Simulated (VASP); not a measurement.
Wanted: the native input for a VASP 6.6.1 run.

| Item | Value |
| --- | --- |
| Task | single point |
| Functional | PBEsol |
| Potentials or basis | VASP PAW PBE potentials, release 64 (Y_sv, N) |
| Cutoff | 600 eV |
| k mesh | 12 × 12 × 8 |
| Occupations | gaussian, width 0.1 eV |
| Spin | no spin polarisation |
| Dipole correction | no |
| Further INCAR settings | ALGO = Normal; EDIFF = 1e-06; NBANDS = 24 |

The structure of YN lies in POSCAR:

```
YN
1.0
    3.3538171981      0.0000000000      0.0000000000
   -1.6769085991      2.9044908932      0.0000000000
    0.0000000000      0.0000000000      5.8269050467
Y N
2 2
Direct
    0.6666666667      0.3333333333      0.7500000000
    0.3333333333      0.6666666667      0.2500000000
    0.0000000000      0.0000000000      0.0000000000
    0.0000000000      0.0000000000      0.5000000000
```

These files were run (other wordings do the same):

INCAR

```
ALGO = Normal ; EDIFF = 1E-6
ENCUT = 600 ; GGA = PS
GGA_COMPAT = False ; ISIF = 2
ISMEAR = 0 ; LASPH = True
LCHARG = False ; LREAL = False
LWAVE = False ; NBANDS = 24
NELM = 120 ; PREC = Accurate
SIGMA = 0.1
```

KPOINTS

```
k-points
0
Gamma
  12 12 8
```

Potentials or basis: VASP PAW PBE potentials, release 64 (Y_sv, N).

The run is started by

```console
$ cat potpaw_PBE.64/Y_sv/POTCAR potpaw_PBE.64/N/POTCAR > POTCAR
$ mpirun -np 1 vasp_std > vasp.out
```

It gave:

| Quantity | Value |
| --- | --- |
| Pressure | -0.3 GPa |
| Band gap on the k mesh | zero (bands 16 and 17 overlap by 0.26 eV) |

Caveat: the PAW data sets were made with another functional, which shifts forces and pressure a little.

It took 2.4 min on 1 thread of Intel(R) Xeon(R) Platinum 8259CL CPU @ 2.50GHz (Skylake/Cascade Lake), on a shared host, peak memory 0.3 GiB.
